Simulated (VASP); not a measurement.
# SnPd (Pnma) in VASP: single point with r2SCAN

Aim: the single point of SnPd with r2SCAN.

Everything below comes from runs of VASP 6.6.1. Logs are shortened: lines on timing, memory, paths and dates and some standing lists are left out, and cuts for length are marked.

## 1. Starting point

It takes space group Pnma (No. 62, orthorhombic). The conventional cell has a = 6.062 Å, b = 3.827 Å, c = 6.250 Å, α = 90.00°, β = 90.00°, γ = 90.00°. Around Pd (site symmetry m) lie 6 Sn at 2.60 to 2.76 Å and 2 Pd at 2.97 Å. Around Sn (site symmetry m) lie 6 Pd at 2.60 to 2.76 Å.

## 2. Single point, r2SCAN, collinear spin, zero start

Contents of POSCAR:

```
SnPd
1.0
    6.2496813800      0.0000000000      0.0000000000
    0.0000000000      6.0617953900      0.0000000000
    0.0000000000      0.0000000000      3.8269409700
Pd Sn
4 4
Direct
    0.1820000000      0.0070000000      0.2500000000
    0.8180000000      0.9930000000      0.7500000000
    0.6820000000      0.4930000000      0.7500000000
    0.3180000000      0.5070000000      0.2500000000
    0.5900000000      0.1820000000      0.2500000000
    0.4100000000      0.8180000000      0.7500000000
    0.0900000000      0.3180000000      0.7500000000
    0.9100000000      0.6820000000      0.2500000000
```

Contents of INCAR.step1:

```
SYSTEM = SnPd
  ALGO = Normal
  EDIFF = 1E-4
  ENCUT = 520
  GGA = PE
  ISMEAR = -1
  ISPIN = 2
  LASPH = .TRUE.
  LCHARG = .FALSE.
  LMAXMIX = 4
  LREAL = .FALSE.
  LWAVE = .TRUE.
  MAGMOM = 0 0 0 0 0 0 0 0
  NBANDS = 62
  NELM = 150
  PREC = Accurate
  SIGMA = 0.0833
```

Contents of INCAR.step2:

```
SYSTEM = SnPd
  ALGO = Normal
  EDIFF = 1E-6
  ENCUT = 520
  ISIF = 2
  ISMEAR = -1
  ISPIN = 2
  ISTART = 1
  LASPH = .TRUE.
  LCHARG = .FALSE.
  LMAXMIX = 4
  LMIXTAU = .TRUE.
  LORBIT = 11
  LREAL = .FALSE.
  LWAVE = .FALSE.
  MAGMOM = 0 0 0 0 0 0 0 0
  METAGGA = R2SCAN
  NBANDS = 62
  NELM = 150
  PREC = Accurate
  SIGMA = 0.0833
```

Contents of KPOINTS:

```
k-points
0
G
  3 3 5
  0 0 0
```

Potentials or basis: VASP PAW PBE potentials, release 64 (Pd, Sn_d).

Launch:

```console
$ cat potpaw_PBE.64/Pd/POTCAR potpaw_PBE.64/Sn_d/POTCAR > POTCAR
$ cp INCAR.step1 INCAR
$ mpirun -np 1 vasp_std > vasp.out
$ cp INCAR.step2 INCAR
$ mpirun -np 1 vasp_std > vasp.out
```

OUTCAR:

```text
SYSTEM = SnPd
   EDIFF = 1E-6
   ENCUT = 520
   ISIF = 2
   ISMEAR = -1
   ISPIN = 2
   ISTART = 1
   LASPH = .TRUE.
   LORBIT = 11
   LREAL = .FALSE.
   METAGGA = R2SCAN
   NELM = 150
   PREC = Accurate

 ion  position               nearest neighbor table
   1  0.182  0.007  0.250-   8 2.60   6 2.65   6 2.65   7 2.75   7 2.75   5 2.76   2 2.97   2 2.97
                             4 3.15   4 3.15
   2  0.818  0.993  0.750-   7 2.60   5 2.65   5 2.65   8 2.75   8 2.75   6 2.76   1 2.97   1 2.97
                             3 3.15   3 3.15
   3  0.682  0.493  0.750-   6 2.60   8 2.65   8 2.65   5 2.75   5 2.75   7 2.76   4 2.97   4 2.97
                             2 3.15   2 3.15
   4  0.318  0.507  0.250-   5 2.60   7 2.65   7 2.65   6 2.75   6 2.75   8 2.76   3 2.97   3 2.97
                             1 3.15   1 3.15
   5  0.590  0.182  0.250-   4 2.60   2 2.65   2 2.65   3 2.75   3 2.75   1 2.76   6 3.13   6 3.13
                             8 3.63   8 3.63   7 3.76   7 3.76   7 3.76   7 3.76
   6  0.410  0.818  0.750-   3 2.60   1 2.65   1 2.65   4 2.75   4 2.75   2 2.76   5 3.13   5 3.13
                             7 3.63   7 3.63   8 3.76   8 3.76   8 3.76   8 3.76
   7  0.090  0.318  0.750-   2 2.60   4 2.65   4 2.65   1 2.75   1 2.75   3 2.76   8 3.13   8 3.13
                             6 3.63   6 3.63   5 3.76   5 3.76   5 3.76   5 3.76
   8  0.910  0.682  0.250-   1 2.60   3 2.65   3 2.65   2 2.75   2 2.75   4 2.76   7 3.13   7 3.13
                             5 3.63   5 3.63   6 3.76   6 3.76   6 3.76   6 3.76

  LATTYP: Found a simple orthorhombic cell.
 ALAT       =     3.8269409700
 B/A-ratio  =     1.5839793291
 C/A-ratio  =     1.6330749361

  Lattice vectors:

 A1 = (   0.0000000000,   0.0000000000,  -3.8269409700)
 A2 = (   0.0000000000,   6.0617953900,   0.0000000000)
 A3 = (   6.2496813800,   0.0000000000,   0.0000000000)

Analysis of symmetry for initial positions (statically):
=====================================================================
 Subroutine PRICEL returns:
 Original cell was already a primitive cell.

 Routine SETGRP: Setting up the symmetry group for a
 simple orthorhombic supercell.

 Subroutine GETGRP returns: Found  8 space group operations
 (whereof  2 operations were pure point group operations)
 out of a pool of  8 trial point group operations.

The static configuration has the point symmetry S_2 .
 The point group associated with its full space group is D_2h.

Analysis of symmetry for dynamics (positions and initial velocities):
=====================================================================
 Subroutine PRICEL returns:
 Original cell was already a primitive cell.

 Routine SETGRP: Setting up the symmetry group for a
 simple orthorhombic supercell.

 Subroutine GETGRP returns: Found  8 space group operations
 (whereof  2 operations were pure point group operations)
 out of a pool of  8 trial point group operations.

The dynamic configuration has the point symmetry S_2 .
 The point group associated with its full space group is D_2h.

Analysis of structural, dynamic, and magnetic symmetry:
=====================================================================
 Subroutine PRICEL returns:
 Original cell was already a primitive cell.

 Routine SETGRP: Setting up the symmetry group for a
 simple orthorhombic supercell.

 Subroutine GETGRP returns: Found  8 space group operations
 (whereof  2 operations were pure point group operations)
 out of a pool of  8 trial point group operations.

The overall configuration has the point symmetry S_2 .
 The point group associated with its full space group is D_2h.

 Subroutine INISYM returns: Found  8 space group operations
 (whereof  2 operations are pure point group operations),
 and found     1 'primitive' translations

----------------------------------------------------------------------------------------

                                     Primitive cell

  volume of cell :     144.9809

  direct lattice vectors                    reciprocal lattice vectors
     6.249681380  0.000000000  0.000000000     0.160008157  0.000000000  0.000000000
     0.000000000  6.061795390  0.000000000     0.000000000  0.164967627  0.000000000
     0.000000000  0.000000000  3.826940970     0.000000000  0.000000000  0.261305311

  length of vectors
     6.249681380  6.061795390  3.826940970     0.160008157  0.164967627  0.261305311

  position of ions in fractional coordinates (direct lattice)
     0.182000000  0.007000000  0.250000000
     0.818000000  0.993000000  0.750000000
[... 70 lines left out ...]
   ISPIN  =      2    spin polarized calculation?
   LNONCOLLINEAR =      F non collinear calculations
   LSORBIT =      F    spin-orbit coupling
   LASPH  =      T    aspherical Exc in radial PAW
   ENCUT  =  520.0 eV  38.22 Ry    6.18 a.u.  11.62 11.27  7.12*2*pi/ulx,y,z
   NELM   =    150;   NELMIN=  2; NELMDL=  0     # of ELM steps
   EDIFF  = 0.1E-05   stopping-criterion for ELM
   LREAL  =      F    real-space projection
   EDIFFG = 0.1E-04   stopping-criterion for IOM
   NSW    =      0    number of steps for IOM
   IBRION =     -1    ionic relax: 0-MD 1-quasi-New 2-CG
   NFREE  =      0    steps in history (QN), initial steepest desc. (CG)
   ISIF   =      2    stress and relaxation
   ISYM   =      2    0-nonsym 1-usesym 2-fastsym
   POTIM  = 0.5000    time-step for ionic-motion
   TEBEG  =    0.0;   TEEND  =   0.0 temperature during run
   PSTRESS=    0.0 pullay stress
   NELECT =      96.0000    total number of electrons
   NUPDOWN=      -1.0000    fix difference up-down
   EMIN   =  10.00;   EMAX   =-10.00  energy-range for DOS
   EFERMI =   0.00;   METHOD = LEGACY
   ISMEAR =    -1;   SIGMA  =   0.08  broadening in eV -4-tet -1-fermi 0-gaus
   EFERMI_NEDOS =   21; number of points for ismear=-14 and -15
   IALGO  =     38    algorithm
   IMIX   =      4    mixing-type and parameters
     AMIX     =   0.40;   BMIX     =  1.00
     AMIX_MAG =   1.60;   BMIX_MAG =  1.00
  volume/ion in A,a.u.               =      18.12       122.30
  Fermi-wavevector in a.u.,A,eV,Ry     =   1.426905  2.696459 27.702234  2.036057
  Thomas-Fermi vector in A             =   2.547131
   LORBIT       =     11    0 simple, 1 ext, 2 COOP (PROOUT), +10 PAW based schemes
   METAGGA = R2SCAN    functional components
   LHFCALC =     F    Hartree Fock is set to
   AEXX    =    0.0000 exact exchange contribution
   IVDW    =     0    specifies the selected vdW correction
   LEPSILON=     F    determine dielectric tensor
   LRPA    =     F    only Hartree local field effects (RPA)
 spin polarized calculation
  energy-cutoff  :      520.00
  volume of cell :      144.98
 maximum number of plane-waves:      3919
 NGX is ok and might be reduce to    48
   NGX = 23   NGY = 23   NGZ = 15

 number of electron      95.9999986 magnetization      -0.0000001

 number of electron      95.9999986 magnetization       0.0000000

 Free energy of the ion-electron system (eV)
  ---------------------------------------------------
  ext. energy  EPLUGINS =         0.00000000
  ---------------------------------------------------
  free energy    TOTEN  =      -194.46233183 eV

  energy without entropy =     -194.42463569  energy(sigma->0) =     -194.44348376

 E-fermi :  10.8141     XC(G=0): -13.1461

 val. band max:       10.7210281814   @ k =   0.3333   0.0000   0.4000
 cond. band min:      10.9426991389   @ k =   0.3333   0.0000   0.2000
 fundamental gap:      0.2216709575
 Fermi energy:        10.8140692056

 spin component 1

 k-point     1 :       0.0000    0.0000    0.0000
  band No.  band energies     occupation
      1     -11.6025      1.00000
      2     -11.5829      1.00000
      3     -11.5560      1.00000
      4     -11.5446      1.00000
      5     -11.5311      1.00000
      6     -11.5074      1.00000
[... 745 lines left out ...]
     59      17.3763      0.00000
     60      18.2267      0.00000
 Fermi energy:        10.8140692056

 spin component 2

 k-point     1 :       0.0000    0.0000    0.0000
  band No.  band energies     occupation
      1     -11.6025      1.00000
      2     -11.5829      1.00000
      3     -11.5560      1.00000
      4     -11.5446      1.00000
      5     -11.5311      1.00000
      6     -11.5074      1.00000
[... 745 lines left out ...]
     59      17.3763      0.00000
     60      18.2267      0.00000
 [bands above 60 left out]

------------------------ aborting loop because EDIFF is reached ----------------------------------------

  FORCE on cell =-STRESS in cart. coord.  units (eV):
  Direction    XX          YY          ZZ          XY          YZ          ZX
  --------------------------------------------------------------------------------------
  -------------------------------------------------------------------------------------
  Total        9.9150937     10.5475412      6.9012405      0.0000000     -0.0000000      0.0000000
  in kB      109.5712185    116.5603657     76.2652734      0.0000000     -0.0000000      0.0000000
  external PRESSURE =     100.7989525 kB  Pullay stress =       0.0000000 kB

 VOLUME and BASIS-vectors are now :
 -----------------------------------------------------------------------------
  energy-cutoff  :      520.00
  volume of cell :      144.98
      direct lattice vectors                 reciprocal lattice vectors
     6.249681380  0.000000000  0.000000000     0.160008157  0.000000000  0.000000000
     0.000000000  6.061795390  0.000000000     0.000000000  0.164967627  0.000000000
     0.000000000  0.000000000  3.826940970     0.000000000  0.000000000  0.261305311

 POSITION                                       TOTAL-FORCE (eV/Angst)
 -----------------------------------------------------------------------------------
      1.13744      0.04243      0.95674         0.056503      0.286757     -0.000000
      5.11224      6.01936      2.87021        -0.056503     -0.286757      0.000000
      4.26228      2.98847      2.87021         0.056503     -0.286757     -0.000000
      1.98740      3.07333      0.95674        -0.056503      0.286757     -0.000000
      3.68731      1.10325      0.95674         0.100273      0.228733      0.000000
      2.56237      4.95855      2.87021        -0.100273     -0.228733      0.000000
      0.56247      1.92765      2.87021         0.100273     -0.228733      0.000000
      5.68721      4.13414      0.95674        -0.100273      0.228733     -0.000000
 -----------------------------------------------------------------------------------
    total drift:                               -0.000000      0.000000      0.000000

  FREE ENERGIE OF THE ION-ELECTRON SYSTEM (eV)
  ---------------------------------------------------
  free  energy   TOTEN  =      -194.4623318284 eV

  energy  without entropy=     -194.4246356934  energy(sigma->0) =     -194.44348376

 total charge

# of ion       s       p       d       tot
------------------------------------------
    1        0.507   0.566   8.622   9.695
    2        0.507   0.566   8.622   9.695
    3        0.507   0.566   8.622   9.695
    4        0.507   0.566   8.622   9.695
    5        1.125   1.242  10.057  12.423
    6        1.125   1.242  10.057  12.423
    7        1.125   1.242  10.057  12.423
    8        1.125   1.242  10.057  12.423
--------------------------------------------------
tot          6.526   7.232  74.713  88.471

 magnetization (x)

# of ion       s       p       d       tot
------------------------------------------
    1       -0.000  -0.000  -0.000  -0.000
    2       -0.000  -0.000  -0.000  -0.000
    3       -0.000  -0.000  -0.000  -0.000
    4       -0.000  -0.000  -0.000  -0.000
    5        0.000  -0.000   0.000   0.000
    6        0.000  -0.000   0.000   0.000
    7        0.000  -0.000   0.000   0.000
    8        0.000  -0.000   0.000   0.000
--------------------------------------------------
tot         -0.000  -0.000   0.000  -0.000
```

It took 4.7 min on 1 thread of Intel Xeon 6975P-C (Granite Rapids), shared host; peak memory 0.41 GiB.

What came out:

```
Free energy                                           : -194.4623 eV
Pressure                                              : 10.1 GPa
Largest force                                         : 0.292 eV/Å
Band gap on the k mesh                                : none (metal or under the smearing width)
Net moment                                            : 0.00 μB per cell
Valence electrons inside the program's atomic spheres : Pd 9.70; Sn 12.42
```

Forces on the atoms (eV/Å):
```
Pd   0.057  0.287  0.000
Pd  -0.057 -0.287  0.000
Pd   0.057 -0.287  0.000
Pd  -0.057  0.287  0.000
Sn   0.100  0.229  0.000
Sn  -0.100 -0.229  0.000
Sn   0.100 -0.229  0.000
Sn  -0.100  0.229  0.000
```

Stress tensor (GPa, compression positive):
```
10.96  0.00  0.00
 0.00 11.66  0.00
 0.00  0.00  7.63
```

Caveat: the PAW data sets were made with another functional, which shifts forces and pressure a little.
